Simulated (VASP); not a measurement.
# CoOs (P-6m2) in VASP: notebook

CoOs is run at these levels: PBEsol; tasks: single point.

All numbers are computed with VASP 6.6.1; they aren't measurements. Logs are shortened: lines on timing, memory, paths and dates and some standing lists are left out, and cuts for length are marked.

### 1 The cell of the first run

The structure is hexagonal, space group P-6m2 (No. 187). Conventional cell: a = 2.326 Å, b = 2.326 Å, c = 3.584 Å, α = 90.00°, β = 90.00°, γ = 120.00°. Co (site symmetry -6m2) has 6 Os at 2.24 Å and 6 Co at 2.33 Å within 3.0 Å. Within 3.0 Å of Os (site symmetry -6m2) lie 6 Co at 2.24 Å and 6 Os at 2.33 Å.

### 2 Single point, PBEsol (8.39 Å³/atom)

INCAR reads:

```
PREC = Accurate ; ENCUT = 690
EDIFF = 1E-6 ; ISMEAR = -1
SIGMA = 0.1 ; LREAL = False
LASPH = True ; NELM = 120
ALGO = Normal ; ISIF = 2
LWAVE = False ; LCHARG = False
GGA = PS ; NBANDS = 24
GGA_COMPAT = False
```

KPOINTS reads:

```
regular mesh
0
Gamma
  14 14 8
```

POSCAR reads:

```
CoOs
1.0
    2.3257680239      0.0000000000      0.0000000000
   -1.1628840119      2.0141741920      0.0000000000
    0.0000000000      0.0000000000      3.5841164506
Co Os
1 1
Direct
    0.6666666667      0.3333333333      0.5000000000
    0.3333333333      0.6666666667      0.0000000000
```

Potentials or basis: VASP PAW PBE potentials, release 64 (Co_sv, Os_sv_GW).

Command:

```
> cat potpaw_PBE.64/Co_sv/POTCAR potpaw_PBE.64/Os_sv_GW/POTCAR > POTCAR
> mpirun -np 1 vasp_std > vasp.out
```

OUTCAR:

```text
PREC = Accurate
   ENCUT = 690
   EDIFF = 1E-6
   ISMEAR = -1
   LREAL = False
   LASPH = True
   NELM = 120
   ISIF = 2
   GGA = PS

 ion  position               nearest neighbor table
   1  0.667  0.333  0.500-   2 2.24   2 2.24   2 2.24   2 2.24   2 2.24   2 2.24
   2  0.333  0.667  0.000-   1 2.24   1 2.24   1 2.24   1 2.24   1 2.24   1 2.24

  LATTYP: Found a hexagonal cell.
 ALAT       =     2.3257680239
 C/A-ratio  =     1.5410464044

  Lattice vectors:

 A1 = (   2.3257680239,   0.0000000000,   0.0000000000)
 A2 = (  -1.1628840119,   2.0141741920,   0.0000000000)
 A3 = (   0.0000000000,   0.0000000000,   3.5841164506)

Analysis of symmetry for initial positions (statically):
=====================================================================
 Subroutine PRICEL returns:
 Original cell was already a primitive cell.

 Routine SETGRP: Setting up the symmetry group for a
 hexagonal supercell.

 Subroutine GETGRP returns: Found 12 space group operations
 (whereof 12 operations were pure point group operations)
 out of a pool of 24 trial point group operations.

The static configuration has the point symmetry D_3h.

Analysis of symmetry for dynamics (positions and initial velocities):
=====================================================================
 Subroutine PRICEL returns:
 Original cell was already a primitive cell.

 Routine SETGRP: Setting up the symmetry group for a
 hexagonal supercell.

 Subroutine GETGRP returns: Found 12 space group operations
 (whereof 12 operations were pure point group operations)
 out of a pool of 24 trial point group operations.

The dynamic configuration has the point symmetry D_3h.

 Subroutine INISYM returns: Found 12 space group operations
 (whereof 12 operations are pure point group operations),
 and found     1 'primitive' translations

----------------------------------------------------------------------------------------

                                     Primitive cell

  volume of cell :      16.7898

  direct lattice vectors                    reciprocal lattice vectors
     2.325768024  0.000000000  0.000000000     0.429965495  0.248240694  0.000000000
    -1.162884012  2.014174192  0.000000000     0.000000000  0.496481389  0.000000000
     0.000000000  0.000000000  3.584116451     0.000000000  0.000000000  0.279008792

  length of vectors
     2.325768024  2.325768024  3.584116451     0.496481389  0.496481389  0.279008792

  position of ions in fractional coordinates (direct lattice)
     0.666666667  0.333333333  0.500000000
     0.333333333  0.666666667  0.000000000

  ion indices of the primitive-cell ions
   primitive index   ion index
                 1           1
                 2           2

----------------------------------------------------------------------------------------

 KPOINTS: regular mesh

Automatic generation of k-mesh.
 Grid dimensions read from file:
 generate k-points for:   14   14    8

 Generating k-lattice:

  Cartesian coordinates                     Fractional coordinates (reciprocal lattice)
     0.030711821  0.017731478  0.000000000     0.071428571  0.000000000  0.000000000
     0.000000000  0.035462956  0.000000000     0.000000000  0.071428571  0.000000000
     0.000000000  0.000000000  0.034876099     0.000000000  0.000000000  0.125000000

  Length of vectors
     0.035462956  0.035462956  0.034876099

  Shift w.r.t. Gamma in fractional coordinates (k-lattice)
     0.000000000  0.000000000  0.000000000

 Subroutine IBZKPT returns following result:
 ===========================================

 Found    120 irreducible k-points:

 Following reciprocal coordinates:
            Coordinates               Weight
  0.000000  0.000000  0.000000      1.000000
  0.071429 -0.000000  0.000000      6.000000
  0.142857 -0.000000  0.000000      6.000000
  0.214286 -0.000000  0.000000      6.000000
  0.285714 -0.000000  0.000000      6.000000
  0.357143 -0.000000  0.000000      6.000000
[... 16 lines left out ...]
  0.285714  0.285714  0.000000      6.000000
  0.357143  0.285714  0.000000      6.000000
 [... further k-points ...]
   k-points           NKPTS =    120   k-points in BZ     NKDIM =    120   number of bands    NBANDS=     24
   number of dos      NEDOS =    301   number of ions     NIONS =      2
   total plane-waves  NPLWV =  12800
   dimension x,y,z NGX =    20 NGY =   20 NGZ =   32
   dimension x,y,z NGXF=    40 NGYF=   40 NGZF=   64
   ions per type =               1   1
   NGX,Y,Z   is equivalent  to a cutoff of  14.30, 14.30, 14.84 a.u.
   NGXF,Y,Z  is equivalent  to a cutoff of  28.59, 28.59, 29.69 a.u.
 SYSTEM =  unknown system
   PREC   = accura    normal or accurate (medium, high low for compatibility)
   ISTART =      0    job   : 0-new  1-cont  2-samecut
   ICHARG =      2    charge: 1-file 2-atom 10-const
   ISPIN  =      1    spin polarized calculation?
   LNONCOLLINEAR =      F non collinear calculations
   LSORBIT =      F    spin-orbit coupling
   LASPH  =      T    aspherical Exc in radial PAW
   ENCUT  =  690.0 eV  50.71 Ry    7.12 a.u.   4.98  4.98  7.68*2*pi/ulx,y,z
   NELM   =    120;   NELMIN=  2; NELMDL= -5     # of ELM steps
   EDIFF  = 0.1E-05   stopping-criterion for ELM
   LREAL  =      F    real-space projection
   EDIFFG = 0.1E-04   stopping-criterion for IOM
   NSW    =      0    number of steps for IOM
   IBRION =     -1    ionic relax: 0-MD 1-quasi-New 2-CG
   NFREE  =      0    steps in history (QN), initial steepest desc. (CG)
   ISIF   =      2    stress and relaxation
   ISYM   =      2    0-nonsym 1-usesym 2-fastsym
   POTIM  = 0.5000    time-step for ionic-motion
   TEBEG  =    0.0;   TEEND  =   0.0 temperature during run
   PSTRESS=    0.0 pullay stress
   NELECT =      33.0000    total number of electrons
   NUPDOWN=      -1.0000    fix difference up-down
   EMIN   =  10.00;   EMAX   =-10.00  energy-range for DOS
   EFERMI =   0.00;   METHOD = LEGACY
   ISMEAR =    -1;   SIGMA  =   0.10  broadening in eV -4-tet -1-fermi 0-gaus
   EFERMI_NEDOS =   21; number of points for ismear=-14 and -15
   IALGO  =     38    algorithm
   IMIX   =      4    mixing-type and parameters
     AMIX     =   0.40;   BMIX     =  1.00
     AMIX_MAG =   1.60;   BMIX_MAG =  1.00
  volume/ion in A,a.u.               =       8.39        56.65
  Fermi-wavevector in a.u.,A,eV,Ry     =   2.050679  3.875221 57.216354  4.205283
  Thomas-Fermi vector in A             =   3.053534
   LORBIT       =      0    0 simple, 1 ext, 2 COOP (PROOUT), +10 PAW based schemes
   GGA     = PS    functional components
   LHFCALC =     F    Hartree Fock is set to
   AEXX    =    0.0000 exact exchange contribution
   IVDW    =     0    specifies the selected vdW correction
   LEPSILON=     F    determine dielectric tensor
   LRPA    =     F    only Hartree local field effects (RPA)
 non-spin polarized calculation
  energy-cutoff  :      690.00
  volume of cell :       16.79
 maximum number of plane-waves:       709
 NGX is ok and might be reduce to    20
   NGX =  9   NGY =  9   NGZ = 15

 number of electron      33.0000002 magnetization

 Free energy of the ion-electron system (eV)
  ---------------------------------------------------
  ext. energy  EPLUGINS =         0.00000000
  ---------------------------------------------------
  free energy    TOTEN  =       -15.83788716 eV

  energy without entropy =      -15.78586906  energy(sigma->0) =      -15.81187811

 E-fermi :  21.2914     XC(G=0): -17.0936

 val. band max:       21.2890472521   @ k =   0.5000  -0.0000   0.5000
 cond. band min:      21.2940959449   @ k =   0.2857   0.2857   0.1250
 fundamental gap:      0.0050486928
 Fermi energy:        21.2914374989

 k-point     1 :       0.0000    0.0000    0.0000
  band No.  band energies     occupation
      1     -74.4627      2.00000
      2     -66.2643      2.00000
      3     -38.3480      2.00000
      4     -37.5184      2.00000
      5     -37.5184      2.00000
      6     -25.8499      2.00000
[... 16 lines left out ...]
     23      42.6149      0.00000
     24      45.7923      0.00000

 k-point     2 :       0.0714   -0.0000    0.0000
  band No.  band energies     occupation
      1     -74.4578      2.00000
      2     -66.2424      2.00000
      3     -38.3404      2.00000
      4     -37.5458      2.00000
      5     -37.5250      2.00000
      6     -25.8296      2.00000
[... 16 lines left out ...]
     23      42.9032      0.00000
     24      44.9065      0.00000

 k-point     3 :       0.1429   -0.0000    0.0000
  band No.  band energies     occupation
      1     -74.4441      2.00000
      2     -66.1810      2.00000
      3     -38.3197      2.00000
      4     -37.6221      2.00000
      5     -37.5432      2.00000
      6     -25.7720      2.00000
[... 16 lines left out ...]
     23      42.7048      0.00000
     24      42.7424      0.00000

 k-point     4 :       0.2143   -0.0000    0.0000
  band No.  band energies     occupation
      1     -74.4243      2.00000
      2     -66.0914      2.00000
      3     -38.2898      2.00000
      4     -37.7316      2.00000
      5     -37.5693      2.00000
      6     -25.6872      2.00000
[... 16 lines left out ...]
     23      41.0980      0.00000
     24      42.3096      0.00000

 k-point     5 :       0.2857   -0.0000    0.0000
  band No.  band energies     occupation
      1     -74.4022      2.00000
      2     -65.9909      2.00000
      3     -38.2567      2.00000
      4     -37.8522      2.00000
      5     -37.5982      2.00000
      6     -26.3466      2.00000
[... 16 lines left out ...]
     23      39.9854      0.00000
     24      40.9753      0.00000

 k-point     6 :       0.3571   -0.0000    0.0000
  band No.  band energies     occupation
      1     -74.3823      2.00000
      2     -65.8995      2.00000
      3     -38.2270      2.00000
      4     -37.9605      2.00000
      5     -37.6241      2.00000
      6     -26.9910      2.00000
[... 16 lines left out ...]
     23      39.0775      0.00000
     24      39.9064      0.00000
[... 379 lines left out ...]
 k-point    21 :       0.2857    0.2143    0.0000
  band No.  band energies     occupation
      1     -74.3636      2.00000
      2     -65.8115      2.00000
      3     -38.1993      2.00000
      4     -37.9666      2.00000
      5     -37.7465      2.00000
      6     -27.0127      2.00000
[... 16 lines left out ...]
     23      37.1686      0.00000
     24      40.7093      0.00000

 k-point    22 :       0.3571    0.2143    0.0000
  band No.  band energies     occupation
      1     -74.3561      2.00000
      2     -65.7762      2.00000
      3     -38.1883      2.00000
      4     -37.9862      2.00000
      5     -37.7780      2.00000
      6     -27.1289      2.00000
[... 16 lines left out ...]
     23      38.7732      0.00000
     24      41.6568      0.00000

 k-point    23 :       0.2857    0.2857    0.0000
  band No.  band energies     occupation
      1     -74.3550      2.00000
      2     -65.7708      2.00000
      3     -38.1867      2.00000
      4     -37.9555      2.00000
      5     -37.8165      2.00000
      6     -26.9441      2.00000
[... 16 lines left out ...]
     23      39.5764      0.00000
     24      41.2191      0.00000

 k-point    24 :       0.3571    0.2857    0.0000
  band No.  band energies     occupation
      1     -74.3520      2.00000
      2     -65.7562      2.00000
      3     -38.1822      2.00000
      4     -37.9377      2.00000
      5     -37.8554      2.00000
      6     -26.8384      2.00000
[... 16 lines left out ...]
     23      41.1607      0.00000
     24      41.7534      0.00000

 [... further k-points ...]

------------------------ aborting loop because EDIFF is reached ----------------------------------------

  FORCE on cell =-STRESS in cart. coord.  units (eV):
  Direction    XX          YY          ZZ          XY          YZ          ZX
  --------------------------------------------------------------------------------------
  -------------------------------------------------------------------------------------
  Total       32.5168956     32.5168956     31.2361808      0.0000000     -0.0000000     -0.0000000
  in kB     3102.9453408   3102.9453407   2980.7323134      0.0000001     -0.0000000     -0.0000000
  external PRESSURE =    3062.2076650 kB  Pullay stress =       0.0000000 kB

 VOLUME and BASIS-vectors are now :
 -----------------------------------------------------------------------------
  energy-cutoff  :      690.00
  volume of cell :       16.79
      direct lattice vectors                 reciprocal lattice vectors
     2.325768024  0.000000000  0.000000000     0.429965495  0.248240694  0.000000000
    -1.162884012  2.014174192  0.000000000     0.000000000  0.496481389  0.000000000
     0.000000000  0.000000000  3.584116451     0.000000000  0.000000000  0.279008792

 POSITION                                       TOTAL-FORCE (eV/Angst)
 -----------------------------------------------------------------------------------
      1.16288      0.67139      1.79206         0.000000      0.000000      0.000000
     -0.00000      1.34278      0.00000        -0.000000      0.000000      0.000000
 -----------------------------------------------------------------------------------
    total drift:                               -0.000002      0.000001      0.000000

  FREE ENERGIE OF THE ION-ELECTRON SYSTEM (eV)
  ---------------------------------------------------
  free  energy   TOTEN  =       -15.8378871649 eV

  energy  without entropy=      -15.7858690603  energy(sigma->0) =      -15.81187811
```

It took 59 s on 1 thread of Intel Xeon Platinum 8259CL at 2.50GHz (Skylake/Cascade Lake), shared host; peak memory 0.2 GiB.

What came out:

- Free energy: -15.8379 eV
- Pressure: 306.2 GPa
- Band gap on the k mesh: zero (an odd number of electrons rules out a gap without spin polarisation)

Caveat: the stress differs along the axes, from 298 to 310 GPa; the PAW data sets were made with another functional, which shifts forces and pressure a little; spin-orbit coupling is left out, which moves the levels of the heavy elements; the run has no spin polarisation. Spin polarisation is off, so any magnetic state and its effect on volume and gap are missing.

### 3 Single point, PBEsol (10.18 Å³/atom)

This run uses another cell than the first one, of 10.18 Å³/atom.

INCAR reads:

```
PREC = Accurate ; ENCUT = 690
EDIFF = 1E-6 ; ISMEAR = -1
SIGMA = 0.1 ; LREAL = F
LASPH = T ; NELM = 120
ALGO = Normal ; ISIF = 2
LWAVE = F ; LCHARG = T
GGA = PS ; LELF = T
LVHAR = T ; NBANDS = 24
GGA_COMPAT = F
```

KPOINTS reads:

```
Automatic mesh
0
Gamma
  14 14 8
```

POSCAR reads:

```
CoOs
1.0
    2.4797909978      0.0000000000      0.0000000000
   -1.2398954989      2.1475620002      0.0000000000
    0.0000000000      0.0000000000      3.8214730008
Co Os
1 1
Direct
    0.6666666667      0.3333333333      0.5000000000
    0.3333333333      0.6666666667      0.0000000000
```

Potentials or basis: VASP PAW PBE potentials, release 64 (Co_sv, Os_sv_GW).

Command:

```
> cat potpaw_PBE.64/Co_sv/POTCAR potpaw_PBE.64/Os_sv_GW/POTCAR > POTCAR
> mpirun -np 1 vasp_std > vasp.out
```

It took 95 s on 1 thread of Intel Xeon Platinum 8259CL at 2.50GHz (Skylake/Cascade Lake), shared host; peak memory 0.23 GiB.

Results (log left out):

```
Free energy            : -19.9621 eV
Pressure               : 94.5 GPa
Band gap on the k mesh : zero (an odd number of electrons rules out a gap without spin polarisation)
```

Stress tensor (GPa, compression positive):
```
95.79  0.00  0.00
 0.00 95.79  0.00
 0.00  0.00 91.79
```

Levels at points of the mesh, in eV from the Fermi level:
```
           k point  band 14  band 15  band 16  band 17  band 18  band 19
(0.00, 0.00, 0.00)    -2.10    -2.10    -2.05    -2.05     0.38     1.63
(0.50, 0.00, 0.00)    -2.52    -1.95    -0.10     1.96     2.84     4.19
(0.00, 0.00, 0.50)    -3.08    -2.80    -2.80    -0.53    -0.53     1.56
(0.50, 0.00, 0.50)    -1.18    -1.06     0.03     0.52     1.88     3.56
```

Caveat: the cell stands under pressure; the PAW data sets were made with another functional, which shifts forces and pressure a little; spin-orbit coupling is left out, which moves the levels of the heavy elements; the run has no spin polarisation.

### 4 Single point, PBEsol (10.94 Å³/atom)

This run uses another cell than the first one, of 10.94 Å³/atom.

INCAR reads:

```
SYSTEM = CoOs
  PREC = Accurate
  ENCUT = 690
  EDIFF = 1E-6
  ISMEAR = -1
  SIGMA = 0.1
  LREAL = .False.
  LASPH = .True.
  NELM = 120
  ALGO = Normal
  ISIF = 2
  LWAVE = .False.
  LCHARG = .True.
  GGA = PS
  LELF = .True.
  LVHAR = .True.
  NBANDS = 24
  GGA_COMPAT = .False.
```

KPOINTS reads:

```
regular mesh
0
Gamma
  14 14 8
  0 0 0
```

POSCAR reads:

```
CoOs
1.0
    2.5402974202      0.0000000000      0.0000000000
   -1.2701487101      2.1999620991      0.0000000000
    0.0000000000      0.0000000000      3.9147162055
Co Os
1 1
Direct
    0.6666666667      0.3333333333      0.5000000000
    0.3333333333      0.6666666667      0.0000000000
```

Command:

```
> cat potpaw_PBE.64/Co_sv/POTCAR potpaw_PBE.64/Os_sv_GW/POTCAR > POTCAR
> mpirun -np 1 vasp_std > vasp.out
```

It took 71 s on 1 thread of Intel Xeon Platinum 8259CL at 2.50GHz (Skylake/Cascade Lake), shared host; peak memory 0.24 GiB.

It converged, with:

* Free energy: -20.6297 eV
* Pressure: 46.9 GPa
* Band gap on the k mesh: zero (an odd number of electrons rules out a gap without spin polarisation)

Stress tensor (GPa, compression positive):
```
47.58  0.00  0.00
 0.00 47.58  0.00
 0.00  0.00 45.44
```

Levels at points of the mesh, in eV from the Fermi level:
| k point | band 13 | band 14 | band 15 | band 16 | band 17 | band 18 | band 19 | band 20 |
| --- | --- | --- | --- | --- | --- | --- | --- | --- |
| (0.00, 0.00, 0.00) | -2.35 | -1.86 | -1.86 | -1.84 | -1.84 | 0.31 | 1.46 | 1.46 |
| (0.50, 0.00, 0.00) | -3.00 | -2.29 | -1.76 | -0.08 | 1.75 | 2.52 | 3.74 | 7.09 |
| (0.00, 0.00, 0.50) | -3.73 | -2.79 | -2.50 | -2.50 | -0.47 | -0.47 | 1.39 | 1.39 |
| (0.50, 0.00, 0.50) | -1.67 | -1.05 | -0.94 | 0.04 | 0.39 | 1.77 | 3.18 | 3.77 |

Caveat: the cell stands under pressure; the PAW data sets were made with another functional, which shifts forces and pressure a little; spin-orbit coupling is left out, which moves the levels of the heavy elements; the run has no spin polarisation.

### 5 Single point, PBEsol (11.70 Å³/atom)

This run uses another cell than the first one, of 11.70 Å³/atom.

INCAR reads:

```
PREC = Accurate ; ENCUT = 690
EDIFF = 1E-6 ; ISMEAR = -1
SIGMA = 0.1 ; LREAL = False
LASPH = True ; NELM = 120
ALGO = Normal ; ISIF = 2
LWAVE = False ; LCHARG = False
GGA = PS ; NBANDS = 24
GGA_COMPAT = False
```

KPOINTS reads:

```
Automatic mesh
0
Gamma
  14 14 8
```

POSCAR reads:

```
CoOs
1.0
    2.5980511225      0.0000000000      0.0000000000
   -1.2990255612      2.2499782724      0.0000000000
    0.0000000000      0.0000000000      4.0037173407
Co Os
1 1
Direct
    0.6666666667      0.3333333333      0.5000000000
    0.3333333333      0.6666666667      0.0000000000
```

Command:

```
> cat potpaw_PBE.64/Co_sv/POTCAR potpaw_PBE.64/Os_sv_GW/POTCAR > POTCAR
> mpirun -np 1 vasp_std > vasp.out
```

Wall time 68 s (1 thread of Intel Xeon Platinum 8488C (Sapphire Rapids), shared host); peak memory 0.25 GiB.

It converged, with:

- Free energy: -20.9184 eV
- Pressure: 14.3 GPa
- Band gap on the k mesh: zero (an odd number of electrons rules out a gap without spin polarisation)

Stress tensor (GPa, compression positive):
```
14.57  0.00  0.00
 0.00 14.57  0.00
 0.00  0.00 13.67
```

Levels at points of the mesh, in eV from the Fermi level:
```csv
k point,band 14,band 15,band 16,band 17,band 18,band 19
"(0.00, 0.00, 0.00)",-1.67,-1.67,-1.65,-1.65,0.28,1.32
"(0.50, 0.00, 0.00)",-2.08,-1.60,-0.07,1.57,2.27,3.36
"(0.00, 0.00, 0.50)",-2.53,-2.24,-2.24,-0.42,-0.42,1.24
"(0.50, 0.00, 0.50)",-0.95,-0.84,0.04,0.30,1.68,2.88
```

Caveat: the cell stands under pressure; the PAW data sets were made with another functional, which shifts forces and pressure a little; spin-orbit coupling is left out, which moves the levels of the heavy elements; the run has no spin polarisation. Spin polarisation is off, so any magnetic state and its effect on volume and gap are missing.

(Part 1 of 2 ends here.)
